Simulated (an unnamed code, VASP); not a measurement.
# Cross-check of YSi2Ni2 between VASP and the unnamed code, part 2 of 3

Aim: how closely do two programs agree when they are given the same cell, functional and k mesh?  The cell comes out of the VASP series on this material, whose earlier steps may have relaxed, scaled or displaced it; both programs get it as it stands.

VASP 6.6.1 and the unnamed code.

So far: Starting point; VASP: relaxation of cell and atoms, LDA.

## Step 3: unnamed code: relaxation of cell and atoms, LDA

Level of this step: the unnamed code beside VASP: Kohn-Sham DFT, plane waves, LDA (unnamed code).

The unnamed code runs on its default PAW (the set named soft_2) files.

The same cell, functional (in two slightly different forms), mesh and smearing now go to the unnamed code, which takes its cutoff from its data sets.

input.yaml

```yaml
crystal:
  lattice:
    - [-1.9465687412, 1.9465687412, 4.682326701]
    - [1.9465687412, -1.9465687412, 4.682326701]
    - [1.9465687412, 1.9465687412, -4.682326701]
  atoms:
    - { symbol: "Y", position: [0.0, 0.0, 0.0] }
    - { symbol: Ni, position: [0.25, 0.75, 0.5], spin: 1.0 }
    - { symbol: Ni, position: [0.75, 0.25, 0.5], spin: 1.0 }
    - { symbol: Si, position: [0.6277812992, 0.6277812992, 0.0] }
    - { symbol: Si, position: [0.3722187008, 0.3722187008, 0.0] }
hamiltonian:
  xc: lda
  pseudopotentials: { kind: paw }
magnetization:
  spin_polarized: true
kpoints:
  mp_grid: { grid: [10, 10, 10] }
scf:
  occupations: { method: methfessel_paxton, width: 0.15 }
relax:
  f_tol: 0.01
  max_steps: 60
  cell: { stress_tol: 0.05 }
output:
  forces: true
  stress: true
```

On the command line:

```bash
$ dft run input.yaml --threads 4 --pin off --max-ram 9216MiB --backend cpu --events-out ev --progress --plain --runs-dir out
```

Numbers of over 12 decimals in the logs are rounded to 6 here.

What it wrote:

```text
Engine: dft, aarch64-unknown-linux-gnu
Pseudopotentials: kind: paw
Pseudopotential: Y, paw, valence charge 11, recommended cutoff 420 eV (normal), Y.paw
Pseudopotential: Ni, paw, valence charge 18, recommended cutoff 420 eV (normal), Ni.paw
Pseudopotential: Si, paw, valence charge 4, recommended cutoff 420 eV (normal), Si.paw
Functional definition: SPW92
  exchange = slater_x
  correlation = pw_c
Crystal: 5 atoms, lattice volume = 70.968 Å³
Basis set: ecut = 420 eV, 1379 PW (Γ)
Bands: 35, of which v1, the nominal top of the filled ones, is band 28 counted from 1 (27 counted from 0)
Symmetry: 16 space group operations
Space group: I4/mmm (ITA 139), of the structure as read, at distance tolerance 4.1e-5 Å
Magnetic group: BNS 139.531 (UNI 1191), of the structure as read, at distance tolerance 4.1e-5 Å
k-points: 102 of 1000
Non-local potential: Y, projectors of the file, l = 0: 3, l = 1: 2, l = 2: 2, l = 3: 1
Non-local potential: Ni, projectors of the file, l = 0: 3, l = 1: 2, l = 2: 3, l = 3: 1
Non-local potential: Si, projectors of the file, l = 0: 2, l = 1: 2, l = 2: 2
PAW form: soft (Blöchl's): semilocal exchange-correlation on the pseudo side does not see the compensation charge
PAW frozen core: Y, regenerated for the run's functional, and the local potential with it (the file was generated under x = pbe(κ = 0.804, μ = 0.219515), c = pbe(β = 0.066725))
PAW frozen core: Ni, regenerated for the run's functional, and the local potential with it (the file was generated under x = pbe(κ = 0.804, μ = 0.219515), c = pbe(β = 0.066725))
PAW frozen core: Si, regenerated for the run's functional, and the local potential with it (the file was generated under x = pbe(κ = 0.804, μ = 0.219515), c = pbe(β = 0.066725))
PAW one-centre angular grid: Y, 590 points (default); XC on 64 Gauss nodes
PAW one-centre angular grid: Ni, 590 points (default); XC on 64 Gauss nodes
PAW one-centre angular grid: Si, 110 points (default); XC on 64 Gauss nodes
Initial density: superposition of atomic densities (chi_scale 0.1, normalization cell, long waves kept (reshape's long-wave potential 0.00 eV rms))
Starting moments: Σ|m| = 2 μB on 2 of 5 sites
Initial wavefunctions: pseudopotential atomic-orbital guess
Functional: x = slater, c = lda
SCF iter   1: F=—  HF=-16515.847405 eV  |F-HF|=—  |Δ(HF+E_count)|=         —  Δρ=9.50e-2 (↑9.50e-2 ↓8.19e-2)  dr2=1.57e1  dr2_m=1.42e-1  M=1.542 μB ∫|m|=1.742 μB  β_m=0.30  ethr=3.10e-3  ⟨swp⟩=5.5  Hψ=27378  notcnv=0
Mixer restart at iter 1: flushing history
preconditioner: auto → Kerker (q_TF=auto, 2.615 Å⁻¹)  [metal: Δε(μ)=0.006 eV  Ē_g=9.820 eV  σ=0.150 eV  W_gap=0.02  n_scr=22 (ndim 8)  ℏωp=26.8 eV  f_vac=0.000  D(μ)=1.96/eV (n_scr^D=10)]
spin=Collinear: Kerker preconditioning applied to the charge; magnetization (m = ρ↑ − ρ↓) channel mixes plain (no charge-response kernel on spin).
SCF iter   2: F=—  HF=-16510.426550 eV  |F-HF|=—  |Δ(HF+E_count)|=    5.42e0  Δρ=3.91e-2 (↑1.33e-2 ↓3.91e-2)  dr2=6.72e-1  dr2_m=2.16e-1  M=1.299 μB ∫|m|=1.410 μB  β_m=0.27  ethr=3.10e-3  ⟨swp⟩=3.2  Hψ=16550  notcnv=0  defer=372
SCF iter   3: F=—  HF=-16511.490028 eV  |F-HF|=—  |Δ(HF+E_count)|=    1.06e0  Δρ=2.72e-2 (↑1.38e-2 ↓2.72e-2)  dr2=2.06e-1  dr2_m=2.17e-1  M=1.217 μB ∫|m|=1.319 μB  β_m=0.59  ethr=1.22e-3  ⟨swp⟩=2.0  Hψ=12479  notcnv=0  defer=375
SCF iter   4: F=—  HF=-16513.962914 eV  |F-HF|=—  |Δ(HF+E_count)|=         —  Δρ=7.38e-2 (↑2.01e-2 ↓7.38e-2)  dr2=1.90e0  dr2_m=1.40e0  M=0.159 μB ∫|m|=0.253 μB  β_m=0.64  ethr=3.75e-4  ⟨swp⟩=2.0  Hψ=12074  notcnv=0  defer=377
Mixer restart at iter 4: flushing history
SCF iter   5: F=—  HF=-16514.827297 eV  |F-HF|=—  |Δ(HF+E_count)|=   8.64e-1  Δρ=4.62e-2 (↑4.62e-2 ↓1.03e-2)  dr2=8.92e-1  dr2_m=2.78e-1  M=0.098 μB ∫|m|=0.160 μB  β_m=0.64  ethr=3.75e-4  ⟨swp⟩=3.2  Hψ=17234  notcnv=0  defer=379
SCF iter   6: F=—  HF=-16514.697653 eV  |F-HF|=—  |Δ(HF+E_count)|=   1.30e-1  Δρ=4.77e-2 (↑2.21e-2 ↓4.77e-2)  dr2=2.56e0  dr2_m=1.11e-1  M=0.033 μB ∫|m|=0.074 μB  β_m=0.53  ethr=3.75e-4  ⟨swp⟩=2.7  Hψ=16092  notcnv=0  defer=398
SCF iter   7: F=—  HF=-16514.366284 eV  |F-HF|=—  |Δ(HF+E_count)|=   3.31e-1  Δρ=2.41e-3 (↑2.41e-3 ↓1.72e-3)  dr2=1.77e-2  dr2_m=1.34e-4  M=-0.000 μB ∫|m|=0.011 μB  β_m=0.77  ethr=3.75e-4  ⟨swp⟩=2.3  Hψ=15431  notcnv=0  defer=380
SCF iter   8: F=—  HF=-16514.369179 eV  |F-HF|=—  |Δ(HF+E_count)|=   2.89e-3  Δρ=2.97e-3 (↑2.36e-3 ↓2.97e-3)  dr2=1.37e-2  dr2_m=6.62e-5  M=-0.002 μB ∫|m|=0.003 μB  β_m=0.88  ethr=3.22e-5  ⟨swp⟩=2.0  Hψ=10967  notcnv=0  defer=368
SCF iter   9: F=—  HF=-16514.370871 eV  |F-HF|=—  |Δ(HF+E_count)|=   1.69e-3  Δρ=1.19e-3 (↑1.19e-3 ↓9.07e-4)  dr2=1.99e-3  dr2_m=1.37e-5  M=0.000 μB ∫|m|=0.002 μB  β_m=0.86  ethr=2.50e-5  ⟨swp⟩=2.0  Hψ=8194  notcnv=0  defer=370
SCF iter  10: F=—  HF=-16514.370560 eV  |F-HF|=—  |Δ(HF+E_count)|=   3.11e-4  Δρ=6.31e-5 (↑6.31e-5 ↓6.06e-5)  dr2=9.58e-6  dr2_m=4.17e-8  M=-0.000 μB ∫|m|=0.000 μB  β_m=0.93  ethr=3.61e-6  ⟨swp⟩=2.0  Hψ=9333  notcnv=0  defer=371
SCF iter  11: F=—  HF=-16514.370560 eV  |F-HF|=—  |Δ(HF+E_count)|=   6.93e-8  Δρ=2.38e-5 (↑2.38e-5 ↓2.20e-5)  dr2=1.30e-6  dr2_m=7.62e-10  M=0.000 μB ∫|m|=0.000 μB  β_m=0.96  ethr=1.74e-8  ⟨swp⟩=2.0  Hψ=10039  notcnv=0  defer=371
SCF iter  12: F=—  HF=-16514.353951 eV  |F-HF|=—  |Δ(HF+E_count)|=         —  Δρ=2.37e-4 (↑2.36e-4 ↓2.37e-4)  dr2=9.77e-5  dr2_m=2.39e-10  M=0.000 μB ∫|m|=0.000 μB  β_m=0.96  ethr=2.36e-9  ⟨swp⟩=2.3  Hψ=9308  notcnv=0  defer=371
Mixer restart at iter 12: flushing history
iteration 12: the input's own smearing fills from here on; a Gaussian of 0.15 eV has filled iterations ahead of it
SCF iter  13: F=—  HF=-16514.354035 eV  |F-HF|=—  |Δ(HF+E_count)|=   8.41e-5  S|Δr|=    0.00e0  Δρ=6.85e-4 (↑6.85e-4 ↓6.84e-4)  dr2=9.04e-4  dr2_m=4.79e-11  M=0.000 μB ∫|m|=0.000 μB  β_m=0.53  ethr=2.36e-9  ⟨swp⟩=3.1  Hψ=18025  notcnv=0  defer=371  recentre
SCF iter  14: F=—  HF=-16514.353942 eV  |F-HF|=—  |Δ(HF+E_count)|=   9.27e-5  S|Δr|=    0.00e0  Δρ=1.67e-4 (↑1.66e-4 ↓1.67e-4)  dr2=5.78e-5  dr2_m=9.92e-11  M=0.000 μB ∫|m|=0.000 μB  β_m=0.52  ethr=2.36e-9  ⟨swp⟩=3.1  Hψ=15726  notcnv=0  defer=371
SCF iter  15: F=—  HF=-16514.353935 eV  |F-HF|=—  |Δ(HF+E_count)|=   6.75e-6  S|Δr|=    0.00e0  Δρ=1.25e-5 (↑1.24e-5 ↓1.25e-5)  dr2=3.64e-7  dr2_m=2.71e-11  M=0.000 μB ∫|m|=0.000 μB  β_m=0.76  ethr=2.36e-9  ⟨swp⟩=2.2  Hψ=12515  notcnv=0  defer=371
SCF iter  16: F=-16514.353935 eV  HF=-16514.353935 eV  |F-HF|=3.70e-8  |Δ(HF+E_count)|=   4.55e-8  S|Δr|=    0.00e0  Δρ=4.76e-6 (↑4.76e-6 ↓4.64e-6)  dr2=4.35e-8  dr2_m=3.14e-12  M=0.000 μB ∫|m|=0.000 μB  ethr=1.82e-10  ⟨swp⟩=3.0  Hψ=25248  notcnv=0
WARN: the starting moments were not kept: the SCF closed with an absolute magnetisation of 1.6e-6 μB, where they sum to 2 μB in size (2 sites). That is at most 0.1 of that sum. Measured as dr2_m measures the in/out step, that magnetisation stands 2.5e-12 eV from none, at or under the dr2_threshold of 1.0e-7 eV: it is no larger than a step whose dr2_m would equal this threshold. The system may hold no moment; this SCF [...]
SCF 1 converged in 16 iterations: F = -16514.353935 eV  dr2 = 4.35e-8
  greatest PAW one-centre occupation: 1.002 electrons in one spin orbital (limit 2), on the Ni atom at site 2 (counted from 0), in its partial waves of l = 1
relax step   1: F+E_penalty+E_count = -16514.35393524 eV  Δ(F+E_penalty+E_count) = +0.000e0 eV  max|allowed force component| = 2.858e-2 eV/Å  Δτ_max = 0.0000 Å  P = -0.236 GPa  Ω = 70.968 Å³  (16 SCF iters, dr2 threshold 1.00e-7 eV, accepted)
[...]
relax step   2: F+E_penalty+E_count = -16514.35405481 eV  Δ(F+E_penalty+E_count) = -1.196e-4 eV  max|allowed force component| = 1.796e-2 eV/Å  Δτ_max = 0.0002 Å  P = -0.064 GPa  Ω = 70.895 Å³  energy of the carried Pulay correction = +2.959e-5 eV  (7 SCF iters, dr2 threshold 2.01e-7 eV, accepted)
[...]
relax step   3: F+E_penalty+E_count = -16514.35408429 eV  Δ(F+E_penalty+E_count) = -2.947e-5 eV  max|allowed force component| = 4.657e-3 eV/Å  Δτ_max = 0.0006 Å  P = +0.003 GPa  Ω = 70.871 Å³  energy of the carried Pulay correction = +3.925e-5 eV  (5 SCF iters, dr2 threshold 2.02e-8 eV, accepted)
[...]
relax step   4: F+E_penalty+E_count = -16514.35404679 eV  Δ(F+E_penalty+E_count) = +3.749e-5 eV  max|allowed force component| = 4.594e-3 eV/Å  Δτ_max = 0.0000 Å  P = +0.003 GPa  Ω = 70.871 Å³  stress off target by 3.15e-3 GPa  SCF on the basis re-selected at this cell (its energy is not comparable with the rows above)  (5 SCF iters)
basis re-selected at this cell: Δ(F+E_penalty+E_count) = +3.749e-5 eV, ΔP = -0.001 GPa vs the last step (what re-selecting the basis moved, of the pressure what is left beyond the Pulay correction that the steps carried, after the strain that the cell walked since its last selection, with what the two solves' SCF thresholds leave and, on support functions, any second-order correction that the steps lacked; it is no m [...]
SCF converged after 5 iterations
Stability not checked: this state was not tested for a lower state beside it, because cold or Methfessel-Paxton smearing, or corrected tetrahedra, fill the levels in a way that the test cannot read (fill_not_monotonic; see scf.lower_state_search)
Magnetization: 0.0000 μB (27.5000 up, 27.5000 down)
Absolute magnetization: 0.0000 μB (∫|ρ↑−ρ↓|, with the PAW one-centre terms)
Spin contamination: 0.0000 ħ² per cell (⟨S²⟩ above its minimum at these occupations)
Per-site moments (μB) at R_I (Å): [(2.329553239277371e-8, 1.237606), (2.2371043287679492e-7, 0.930844), (2.2371043290094626e-7, 0.930844), (2.4661221943145888e-9, 0.930844), (2.4661221912696645e-9, 0.930844)]
Free energy (F): -16514.354047 eV
Harris-Foulkes:  -16514.354047 eV  (|F-HF|=2.55e-11)
Internal energy: -16514.352845 eV  (E = F + TS)
E sigma→0 (E₀):  -16514.353746 eV
Entropy (-TS):   -0.001202 eV (-0.240 meV/atom)
Fermi energy:    13.910550 eV
--- Per-component energies (eV) ---
  E_band       = -725.684835
  E_kinetic    = 969.080516
  E_local      = -10069.233174  (includes V_loc(G=0)·N_el)
  E_nonlocal   = 1383.650410
  E_hartree    = 4314.515340
  E_xc         = -458.389537
  E_vxc        = -522.099588  (∫ρ·V_xc dr)
  E_paw        = -6824.263362  (= ΣΔE_a)
  E_vpaw       = -1116.115361  (= ΣTr[D̂ρ^β])
  E_aug_tail   = 0.000919  (compensation charges beyond the density's cutoff)
  E_ewald      = -5831.080446
  E_core_change = 1.366488  (= ΣΔE_core)
  E_smearing   = -0.001202  (= −TS)
  E_closure    = 0.000000  (closes the sum)
  Σ components = -16514.354047   (vs F -16514.354047, Δ=0.00e0)
--- Forces (eV/Å), atoms counted from 1 ---
  atom   1  Y      0.00000000     0.00000000    -0.00000000
  atom   2  Ni     0.00000000     0.00000000     0.00000000
  atom   3  Ni    -0.00000000     0.00000000     0.00000000
  atom   4  Si    -0.00000000    -0.00000000     0.00459366
  atom   5  Si     0.00000000     0.00000000    -0.00459366
  max |Σ_I F_I| component: 4.86e-17 eV/Å
--- Stress (GPa, compression-positive) ---
        0.003151       0.000000       0.000000
        0.000000       0.003151       0.000000
        0.000000       0.000000       0.001987
  P = ⅓ Tr σ = 0.0028 GPa (0.028 kbar)
--- Relaxed structure (3 steps of the walk, 3 accepted, 1 SCFs on fresh bases) ---
  F+E_penalty+E_count = -16514.35404679 eV   max|allowed force component| = 4.594e-3 eV/Å   (the final SCF, on the basis selected at the relaxed cell)
  cell:  # Å, volume = 70.8709 Å³
    - [-1.945227, 1.945227, 4.682390]
    - [1.945227, -1.945227, 4.682390]
    - [1.945227, 1.945227, -4.682390]
  atoms:
    - { symbol: Y, position: [0, 0, 0] }
    - { symbol: Ni, position: [0.250000, 0.75, 0.5] }
    - { symbol: Ni, position: [0.75, 0.250000, 0.5] }
    - { symbol: Si, position: [0.627861, 0.627861, 0] }
    - { symbol: Si, position: [0.372139, 0.372139, 0] }
```

It took 54 s on 4 threads of Arm Neoverse V2, shared host; peak memory 0.68 GiB; 2.4 min of CPU time.

## Step 4: Comparison

Known differences besides the PAW data sets themselves: the two LDA forms differ slightly; both relaxations stop at a tolerance, which leaves soft axes loose, and VASP keeps its plane-wave basis; the data sets hold 55 valence electrons in the unnamed code (default PAW (the set named soft_2) files) and 39 in VASP; the cutoff is 420 eV in the unnamed code and 450 eV in VASP; the unnamed code makes its cores anew for this functional, VASP keeps those of its LDA data sets; the unnamed code adds a Pulay correction to the stress that steers its cell, VASP none. Total energies have different zeros and are not compared.

The two programs side by side:

```csv
quantity,unnamed code,VASP,difference
volume (Å³),70.87,70.94,-0.10 %
"edge a after relaxation, in the typed setting (Å)",5.431,5.430,+0.02 %
```

The walks stopped with 0.00 GPa left in the unnamed code and -0.03 GPa in VASP; each walk ends within a tolerance, so the volume difference is uncertain by about these residues over the bulk modulus, most in soft cells.

(Continued in part 3 of 3.)

[Lines on the potential files, build, host, timing and source positions are cut from VASP's logs without a mark.]

[Logs are printed without paths, hosts, clocks, repeated set-up lines and the standing remarks that a program may print on its own settings, such as how far it seeks lower states.]

[Hosts, paths, dates, database ids (printed as entryN), source tags and the programs' standing remarks are cut or masked in the printed files.]
